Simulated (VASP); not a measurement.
# Mg3Sb2: structure and properties in VASP, part 5 of 5

Aim: relax Mg3Sb2 with LDA, compute its properties on that cell and hold them against experiment. The start is a cell from a database of measured crystal structures.

VASP 6.6.1; LDA; plane waves and PAW (Mg, Sb).

Still holding for the runs below: The gap is under twice the smearing width, so the edge states are partly filled and the run can't tell a small gap from a semimetal.

So far, gap on the k-mesh (eV): step 2 (full relaxation (LDA)) 0.147; step 6 (density of states (LDA)) 0.154; step 7 (zone-centre phonons (LDA)) 0.202; step 8 (volume scan with LDA, volume scale 0.94) 0.0607; step 9 (volume scan with LDA, volume scale 0.96) 0.0914.

The database entry behind the starting cell differs from later determinations by our own check (about 0.5 % long), so it need not match the best structure at ambient conditions.

## 10. Volume scan with LDA, volume scale 0.98

File INCAR:

```
SYSTEM = Mg3Sb2
PREC = Accurate
ENCUT = 400
EDIFF = 1E-06
NELM = 100
ISMEAR = 1
SIGMA = 0.2
LREAL = .FALSE.
ALGO = Normal
GGA = CA
NBANDS = 14
LORBIT = 11
LWAVE = .FALSE.
LCHARG = .FALSE.
KPAR = 4
ISIF = 2
```

File POSCAR:

```
Mg3Sb2
1.0
    4.4691337354      0.0000000000      0.0000000000
   -2.2345668677      3.8703833478      0.0000000000
    0.0000000000      0.0000000000      7.0692562079
Mg Sb
3 2
Direct
    0.3333333333      0.6666666667      0.6322715899
    0.6666666667      0.3333333333      0.3677284101
    0.0000000000      0.0000000000      0.0000000000
    0.3333333333      0.6666666667      0.2243603282
    0.6666666667      0.3333333333      0.7756396718
```

File KPOINTS:

```
Automatic mesh
0
Gamma
6 6 3
0 0 0
```

Potentials, in the order of the species: Mg and Sb (LDA family, release 64).

Command:

```
> mpirun -np 4 vasp_std
```

The program printed:

```text
[... set-up lines as in an earlier step ...]
 entering main loop
       N       E                     dE             d eps       ncg     rms          rms(c)
DAV:   1     0.356719796067E+02    0.35672E+02   -0.43536E+03   476   0.695E+02
DAV:   2    -0.146760257242E+02   -0.50348E+02   -0.45558E+02   598   0.113E+02
DAV:   3    -0.176841306515E+02   -0.30081E+01   -0.28253E+01   658   0.291E+01
DAV:   4    -0.177446027346E+02   -0.60472E-01   -0.60235E-01   566   0.397E+00
[...]
DAV:  10    -0.170543316040E+02   -0.37648E-05   -0.52634E-05   626   0.449E-02    0.187E-02
DAV:  11    -0.170543337073E+02   -0.21033E-05   -0.12615E-05   560   0.174E-02    0.498E-03
DAV:  12    -0.170543328768E+02    0.83047E-06   -0.30335E-06   560   0.842E-03
   1 F= -.17054333E+02 E0= -.17055021E+02  d E =0.206524E-02
```

Wall time 7.4 s (4 MPI ranks of Intel Xeon Platinum 8259CL at 2.50GHz (Skylake/Cascade Lake), shared host); peak memory 0.68 GiB.

From OUTCAR (step 10):

```text
  Total        0.7902636      0.7902636      0.7495786      0.0000000      0.0000000      0.0000000
  in kB       10.3545562     10.3545562      9.8214754      0.0000000      0.0000000      0.0000000
  external PRESSURE =      10.1768626 kB  Pullay stress =       0.0000000 kB

 POSITION                                       TOTAL-FORCE (eV/Angst)
 -----------------------------------------------------------------------------------
     -0.00000      2.58026      4.46969         0.000000      0.000000     -0.010909
      2.23457      1.29013      2.59957        -0.000000      0.000000      0.010909
      0.00000      0.00000      0.00000         0.000000      0.000000      0.000000
     -0.00000      2.58026      1.58606        -0.000000      0.000000     -0.047641
      2.23457      1.29013      5.48320         0.000000      0.000000      0.047641
 -----------------------------------------------------------------------------------
    total drift:                               -0.000000      0.000000     -0.000000

  FREE ENERGIE OF THE ION-ELECTRON SYSTEM (eV)
  ---------------------------------------------------
  free  energy   TOTEN  =       -17.0543328768 eV

  energy  without entropy=      -17.0563981137  energy(sigma->0) =      -17.05502129

[... 1 part as in an earlier step ...]

[... 2 further parts left out ...]
[key lines of the parts left out:]
E-fermi :   4.9985
```

The pressure falls from 2.20 to 1.02 GPa.

The run ends at a pressure of 1.02 GPa, with forces up to 0.048 eV/Å.

## 11. Volume scan with LDA, volume scale 1

INCAR is that of step 10.

POSCAR, as its differences from that of step 10:

```diff
@@ -2,5 +2,5 @@
 1.0
-    4.4691337354      0.0000000000      0.0000000000
-   -2.2345668677      3.8703833478      0.0000000000
-    0.0000000000      0.0000000000      7.0692562079
+    4.4993315010      0.0000000000      0.0000000000
+   -2.2496657505      3.8965353799      0.0000000000
+    0.0000000000      0.0000000000      7.1170229015
 Mg Sb
```

KPOINTS is that of step 10.

Command:

```
> mpirun -np 4 vasp_std
```

The program printed:

```text
[... set-up lines as in an earlier step ...]
 entering main loop
       N       E                     dE             d eps       ncg     rms          rms(c)
[... 12 cycles as in an earlier step ...]
   1 F= -.17061881E+02 E0= -.17062512E+02  d E =0.189146E-02
```

Run time: 7.2 s. Hardware: 4 MPI ranks; peak memory 0.67 GiB; 24 s of CPU time.

Parts of OUTCAR (step 11):

```text
[... 6 parts as in an earlier step ...]

[... 1 further part left out ...]
[key lines of the parts left out:]
E-fermi :   4.8110
```

The pressure falls from 1.02 to -0.04 GPa.

The run ends at a pressure of -0.04 GPa, with forces up to 0.0027 eV/Å.

## 12. Volume scan with LDA, volume scale 1.02

INCAR is that of step 11.

POSCAR, as its differences from that of step 11:

```diff
@@ -2,5 +2,5 @@
 1.0
-    4.4993315010      0.0000000000      0.0000000000
-   -2.2496657505      3.8965353799      0.0000000000
-    0.0000000000      0.0000000000      7.1170229015
+    4.5291292667      0.0000000000      0.0000000000
+   -2.2645646334      3.9223410020      0.0000000000
+    0.0000000000      0.0000000000      7.1641568771
 Mg Sb
```

KPOINTS is that of step 11.

Command:

```
> mpirun -np 4 vasp_std
```

The program printed:

```text
[... set-up lines as in an earlier step ...]
 entering main loop
       N       E                     dE             d eps       ncg     rms          rms(c)
DAV:   1     0.387927021330E+02    0.38793E+02   -0.44063E+03   476   0.698E+02
DAV:   2    -0.145006149269E+02   -0.53293E+02   -0.48155E+02   610   0.116E+02
DAV:   3    -0.177175761416E+02   -0.32170E+01   -0.31400E+01   640   0.305E+01
DAV:   4    -0.177639202364E+02   -0.46344E-01   -0.46326E-01   566   0.412E+00
[...]
DAV:  11    -0.170537102605E+02   -0.22965E-05   -0.16669E-05   578   0.195E-02    0.573E-03
DAV:  12    -0.170537092312E+02    0.10293E-05   -0.36012E-06   536   0.921E-03    0.157E-03
DAV:  13    -0.170537092686E+02   -0.37370E-07   -0.16783E-07   328   0.234E-03
   1 F= -.17053709E+02 E0= -.17054343E+02  d E =0.190267E-02
```

Elapsed: 7.6 s, on 4 MPI ranks; peak memory 0.66 GiB.

Parts of OUTCAR (step 12):

```text
  Total       -0.8067182     -0.8067182     -0.7774166      0.0000000      0.0000000      0.0000000
  in kB      -10.1556393    -10.1556393     -9.7867669      0.0000000      0.0000000      0.0000000
  external PRESSURE =     -10.0326819 kB  Pullay stress =       0.0000000 kB

 POSITION                                       TOTAL-FORCE (eV/Angst)
 -----------------------------------------------------------------------------------
     -0.00000      2.61489      4.52969         0.000000      0.000000      0.004709
      2.26456      1.30745      2.63446         0.000000      0.000000     -0.004709
      0.00000      0.00000      0.00000         0.000000      0.000000      0.000000
     -0.00000      2.61489      1.60735        -0.000000      0.000000      0.044708
      2.26456      1.30745      5.55680         0.000000     -0.000000     -0.044708
 -----------------------------------------------------------------------------------
    total drift:                               -0.000000      0.000000     -0.000000

  FREE ENERGIE OF THE ION-ELECTRON SYSTEM (eV)
  ---------------------------------------------------
  free  energy   TOTEN  =       -17.0537092686 eV

  energy  without entropy=      -17.0556119340  energy(sigma->0) =      -17.05434349

[... 1 part as in an earlier step ...]

[... 2 further parts left out ...]
[key lines of the parts left out:]
E-fermi :   4.6251
```

The pressure falls from -0.04 to -1.00 GPa.

The run ends at a pressure of -1.00 GPa, with forces up to 0.045 eV/Å.

## 13. Volume scan with LDA, volume scale 1.04

INCAR is that of step 12.

POSCAR, as its differences from that of step 12:

```diff
@@ -2,5 +2,5 @@
 1.0
-    4.5291292667      0.0000000000      0.0000000000
-   -2.2645646334      3.9223410020      0.0000000000
-    0.0000000000      0.0000000000      7.1641568771
+    4.5585400211      0.0000000000      0.0000000000
+   -2.2792700106      3.9478114625      0.0000000000
+    0.0000000000      0.0000000000      7.2106786799
 Mg Sb
```

KPOINTS is that of step 12.

Command:

```
> mpirun -np 4 vasp_std
```

The program printed:

```text
[... set-up lines as in an earlier step ...]
 entering main loop
       N       E                     dE             d eps       ncg     rms          rms(c)
DAV:   1     0.422855501117E+02    0.42286E+02   -0.44933E+03   476   0.703E+02
DAV:   2    -0.142237265311E+02   -0.56509E+02   -0.51302E+02   592   0.115E+02
DAV:   3    -0.177038190832E+02   -0.34801E+01   -0.34210E+01   632   0.316E+01
DAV:   4    -0.177522083966E+02   -0.48389E-01   -0.48382E-01   566   0.431E+00
[...]
DAV:  11    -0.170313339744E+02   -0.22771E-05   -0.18845E-05   554   0.206E-02    0.627E-03
DAV:  12    -0.170313328621E+02    0.11123E-05   -0.37735E-06   560   0.948E-03    0.169E-03
DAV:  13    -0.170313329030E+02   -0.40952E-07   -0.18992E-07   316   0.243E-03
   1 F= -.17031333E+02 E0= -.17032023E+02  d E =0.206929E-02
```

It took 7.6 s on 4 MPI ranks; peak memory 0.67 GiB.

OUTCAR, selected parts (step 13):

```text
  Total       -1.5348016     -1.5348016     -1.4735642      0.0000000     -0.0000000      0.0000000
  in kB      -18.9497940    -18.9497940    -18.1937120      0.0000000     -0.0000000      0.0000000
  external PRESSURE =     -18.6977667 kB  Pullay stress =       0.0000000 kB

 POSITION                                       TOTAL-FORCE (eV/Angst)
 -----------------------------------------------------------------------------------
     -0.00000      2.63187      4.55911        -0.000000      0.000000      0.011660
      2.27927      1.31594      2.65157        -0.000000     -0.000000     -0.011660
      0.00000      0.00000      0.00000        -0.000000      0.000000     -0.000000
     -0.00000      2.63187      1.61779        -0.000000      0.000000      0.086632
      2.27927      1.31594      5.59289         0.000000     -0.000000     -0.086632
 -----------------------------------------------------------------------------------
    total drift:                               -0.000000      0.000000     -0.000000

  FREE ENERGIE OF THE ION-ELECTRON SYSTEM (eV)
  ---------------------------------------------------
  free  energy   TOTEN  =       -17.0313329030 eV

  energy  without entropy=      -17.0334021912  energy(sigma->0) =      -17.03202267

[... 1 part as in an earlier step ...]

[... 2 further parts left out ...]
[key lines of the parts left out:]
E-fermi :   4.4416
```

The pressure falls from -1.00 to -1.87 GPa.

The run ends at a pressure of -1.87 GPa, with forces up to 0.087 eV/Å.

## 14. Volume scan with LDA, volume scale 1.06

A prediction first. A parabola through the 6 pressures of evenly scaled cells so far, P = -0.05 -50.7 t +110 t² GPa with t = ln(V/V₁) and V₁ the volume at scale 1, gives -2.63 GPa at t = +0.0583.

INCAR is that of step 13.

POSCAR, as its differences from that of step 13:

```diff
@@ -2,5 +2,5 @@
 1.0
-    4.5585400211      0.0000000000      0.0000000000
-   -2.2792700106      3.9478114625      0.0000000000
-    0.0000000000      0.0000000000      7.2106786799
+    4.5875760907      0.0000000000      0.0000000000
+   -2.2937880454      3.9729574364      0.0000000000
+    0.0000000000      0.0000000000      7.2566078078
 Mg Sb
```

KPOINTS is that of step 13.

Command:

```
> mpirun -np 4 vasp_std
```

The program printed:

```text
[... set-up lines as in an earlier step ...]
 entering main loop
       N       E                     dE             d eps       ncg     rms          rms(c)
DAV:   1     0.392287277080E+02    0.39229E+02   -0.44127E+03   476   0.696E+02
DAV:   2    -0.142081992806E+02   -0.53437E+02   -0.48399E+02   646   0.112E+02
DAV:   3    -0.176711997982E+02   -0.34630E+01   -0.33688E+01   626   0.312E+01
DAV:   4    -0.177281143615E+02   -0.56915E-01   -0.56900E-01   560   0.438E+00
[...]
DAV:  11    -0.169961124247E+02   -0.23723E-05   -0.17740E-05   580   0.203E-02    0.658E-03
DAV:  12    -0.169961113901E+02    0.10346E-05   -0.33302E-06   542   0.903E-03    0.159E-03
DAV:  13    -0.169961114335E+02   -0.43460E-07   -0.20868E-07   298   0.244E-03
   1 F= -.16996111E+02 E0= -.16996880E+02  d E =0.230617E-02
```

It took 7.8 s on 4 MPI ranks; peak memory 0.69 GiB.

Parts of OUTCAR (step 14):

```text
  Total       -2.2215600     -2.2215600     -2.1292511      0.0000000      0.0000000      0.0000000
  in kB      -26.9114931    -26.9114931    -25.7932822      0.0000000      0.0000000      0.0000000
  external PRESSURE =     -26.5387561 kB  Pullay stress =       0.0000000 kB

 POSITION                                       TOTAL-FORCE (eV/Angst)
 -----------------------------------------------------------------------------------
     -0.00000      2.64864      4.58815         0.000000      0.000000      0.017407
      2.29379      1.32432      2.66846        -0.000000     -0.000000     -0.017407
      0.00000      0.00000      0.00000         0.000000      0.000000     -0.000000
     -0.00000      2.64864      1.62809        -0.000000     -0.000000      0.125011
      2.29379      1.32432      5.62851        -0.000000      0.000000     -0.125011
 -----------------------------------------------------------------------------------
    total drift:                               -0.000000      0.000000     -0.000000

  FREE ENERGIE OF THE ION-ELECTRON SYSTEM (eV)
  ---------------------------------------------------
  free  energy   TOTEN  =       -16.9961114335 eV

  energy  without entropy=      -16.9984176054  energy(sigma->0) =      -16.99688016

[... 1 part as in an earlier step ...]

[... 2 further parts left out ...]
[key lines of the parts left out:]
E-fermi :   4.2614
```

The pressure falls from -1.87 to -2.65 GPa. The parabola predicted -2.63 GPa, +0.03 GPa off.

## 15. The series together

Times are for 4 MPI ranks of Intel Xeon Platinum 8259CL at 2.50GHz (Skylake/Cascade Lake), shared host. The runs compared:

| no. | volume scale | energy above the lowest point (meV/atom) | pressure (GPa) | time | memory (GiB) |
| --- | --- | --- | --- | --- | --- |
| 1 | 0.94 | 15.35 | 3.511 | 7.6 s | 0.66 |
| 2 | 0.96 | 6.48 | 2.197 | 7.2 s | 0.67 |
| 3 | 0.98 | 1.5 | 1.018 | 7.4 s | 0.68 |
| 4 | 1 | 0 | -0.04357 | 7.2 s | 0.67 |
| 5 | 1.02 | 1.63 | -1.003 | 7.6 s | 0.66 |
| 6 | 1.04 | 6.1 | -1.870 | 7.6 s | 0.67 |
| 7 | 1.06 | 13.13 | -2.654 | 7.8 s | 0.69 |

## 16. Fit for LDA

This step: Birch-Murnaghan fit, LDA; plane waves and PAW (VASP 6.6.1).

Derived from the runs above.

Numbers from this step:

```
pressure derivative of the bulk modulus : 4.215
r.m.s. error of the fit                 : 4.11e-6 eV/atom
minimum inside the sampled range        : yes
bulk modulus                            : 50.53 GPa
equilibrium volume of the fit           : 24.94 Å³/atom
```

The energy above the fitted minimum by volume:

| volume (Å³/atom) | energy above the fitted minimum (eV/atom) |
| --- | --- |
| 23.46 | 0.0154 |
| 23.96 | 0.00649 |
| 24.46 | 0.00151 |
| 24.95 | 7.7e-6 |
| 25.45 | 0.00164 |
| 25.95 | 0.00611 |
| 26.45 | 0.0131 |

The fitted volume lies -0.08 % from the relaxed one. The atoms bear forces along the scan, since they were held; freeing them would lower the modulus.

## 17. Outcome

* relaxed volume: 24.95 Å³/atom
* relaxed conventional cell a, b, c: 4.499, 4.499, 7.117 Å; angles 90.0, 90.0, 120.0°
* space group after relaxing, within 0.02 Å: P-3m1 (No. 164)
* band gap: 0.147 eV, indirect (least direct gap of that run 1.22 eV)
* gap among the points of the DOS mesh alone, an upper bound: 0.154 eV
* highest zone-centre mode: 251 cm⁻¹
* bulk modulus from the fit: 50.5 GPa
* volume from the fit: 24.9 Å³/atom

What this shows: With LDA, Mg3Sb2 relaxes to 24.95 Å³/atom in space group P-3m1 (held by the symmetry of the run), has an indirect gap of 0.147 eV and has a bulk modulus of 50.5 GPa at fixed shape and positions, an upper bound. Against the listed cell the volume lies -5.3 % (a -1.8 %, c -1.8 %). Bands along the symmetry lines (LDA): On this path the gap is indirect, 0.15 eV, with the valence top at Γ and the conduction bottom at K. The least direct gap is 1.22 eV. Zone-centre phonons (LDA): The highest mode in this list at Γ, 251.3 cm⁻¹, is mostly motion of Mg (97 % of the kinetic energy). Spin-orbit coupling is left out, and with elements this heavy it would split and shift bands near the edges, and it can change the kind of a small gap. Modes at Γ alone can't show that the crystal is stable at other wave vectors, and the LO-TO splitting is not included. No search among competing phases was made, and a listed structure need not be the one stable at ambient conditions. All values are for a static lattice at zero temperature.

Comparison with the measured values:

| quantity | measured | LDA |
| --- | --- | --- |
| lattice constant a (Å) | 4.56187 | 4.499 (-1.4 %) |
| lattice constant c (Å) | 7.22944 | 7.117 (-1.6 %) |

Measured values from pmc:6226478 (2018).

How well it matches: The lattice constant a is off by -1.4 %: fair agreement. The lattice constant c is off by -1.6 %: fair agreement. The grades are ours: good and fair within 0.7 and 1.5 % for the lattice constant a and 0.8 and 2 % for the lattice constant c. Zero-point motion and thermal expansion (measured at up to 299 K) are not in the computed lattice constants.

[Lines on the potential files, build, host, timing and source positions are cut from VASP's logs without a mark.]

[Logs are printed without paths, hosts, clocks, repeated set-up lines and the standing remarks that a program may print on its own settings, such as how far it seeks lower states.]

[Hosts, paths, dates, database ids (printed as entryN), source tags and the programs' standing remarks are cut or masked in the printed files.]

[A measured line is paired with the nearest computed mode of its activity, which favours agreement.]

[In band tables of VASP the shares of atoms and orbitals are scaled to a sum of 1 inside the atoms' spheres.]
